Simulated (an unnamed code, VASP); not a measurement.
Two plane-wave programs on Ca2CuS2O2

The input INCAR:

```
ALGO = Normal
EDIFF = 1E-7
ENCUT = 520
GGA = PE
ISIF = 2
ISMEAR = -1
LASPH = T
LCHARG = F
LREAL = F
LWAVE = F
NBANDS = 36
NELM = 60
PREC = Accurate
SIGMA = 0.05
```

Contents of KPOINTS:

```
k-points
0
Gamma
  7 7 4
```

File POSCAR:

```
Ca2CuS2O2
1.0
    3.8365754068      0.0000000000      0.0000000000
    0.0000000000      3.8365754068      0.0000000000
    0.0000000000      0.0000000000      7.6934893867
Cu Ca S O
1 2 2 2
Direct
    0.0000000000      0.0000000000      0.5000000000
    0.5000000000      0.5000000000      0.2918880000
    0.5000000000      0.5000000000      0.7081120000
    0.0000000000      0.0000000000      0.1383120000
    0.0000000000      0.0000000000      0.8616880000
    0.5000000000      0.0000000000      0.5000000000
    0.0000000000      0.5000000000      0.5000000000
```

Contents of input.yaml:

```yaml
crystal:
  lattice:
    - [3.8365754068, 0.0, 0.0]
    - [0.0, 3.8365754068, 0.0]
    - [0.0, 0.0, 7.6934893867]
  atoms:
    - { symbol: Cu, position: [0.0, 0.0, 0.5] }
    - { symbol: Ca, position: [0.5, 0.5, 0.291888] }
    - { symbol: Ca, position: [0.5, 0.5, 0.708112] }
    - { symbol: S, position: [0.0, 0.0, 0.138312] }
    - { symbol: S, position: [0.0, 0.0, 0.861688] }
    - { symbol: O, position: [0.5, 0.0, 0.5] }
    - { symbol: O, position: [0.0, 0.5, 0.5] }
hamiltonian:
  xc: pbe
  pseudopotentials: { kind: paw }
kpoints:
  mp_grid: { grid: [7, 7, 4] }
scf:
  occupations: { method: fermi_dirac, width: 0.05 }
output:
  forces: true
  stress: true
  eigenvalues: true
  write_density: true
  write_potential: true
  elf: true
  volumetric_format: npy
```

Change from the starting cell: volume scaled by 0.98.

Alike in both runs: task single point; functional PBE; k mesh 7 × 7 × 4; occupations fermi-dirac, width 0.05 eV; no spin polarisation.

```csv
,VASP,unnamed code
version,VASP 6.6.1,unnamed code
potentials or method,"VASP PAW PBE potentials, release 64 (Cu, Ca_sv, S, O)",unnamed-code PAW
plane-wave cutoff (eV),520,420
valence electrons in the cell,55,63
```

VASP gave:

* gap on the k mesh at the Fermi level (eV): none
* pressure (GPa): 2.2
* largest component of the traceless stress (GPa): 0.57
* rms of the force components (eV/Å): 0.027

Task: What did the unnamed code give for the same quantities?

Result: gap on the k mesh at the Fermi level (eV): none; pressure (GPa): 2.0; largest component of the traceless stress (GPa): 0.15; rms of the force components (eV/Å): 0.060.

Atom by atom the forces differ by 0.036 eV/Å (rms over components). A gap of «none» marks a metal or a gap that the smearing closes. The two sets of potentials don't hold the same shells in valence.

Caveats: an odd number of electrons without spin polarisation forces a metal; a magnetic or distorted state may lie lower; the run has no spin polarisation; semilocal functionals often make such compounds metallic where correlation or magnetic order opens a gap, which also shifts bond lengths.

Cost of the runs:

|  | VASP | unnamed code |
| --- | --- | --- |
| wall time | not given | 2.5 s |
| run on | 1 core | 4 threads |
| processor | Intel Xeon Platinum 8259CL (Skylake/Cascade Lake) | Intel Xeon 6975P-C (Granite Rapids) |
| launch command | `mpirun -np 1 vasp_std > vasp.out` | `dft run input.yaml --threads 4 --pin off --max-ram 10240MiB --backend cpu --events-out ev --progress --plain --runs-dir out` |

Each run was timed once on a shared host, so it is rough. A run may also have computed things that aren't shown. The unnamed code was a development build.
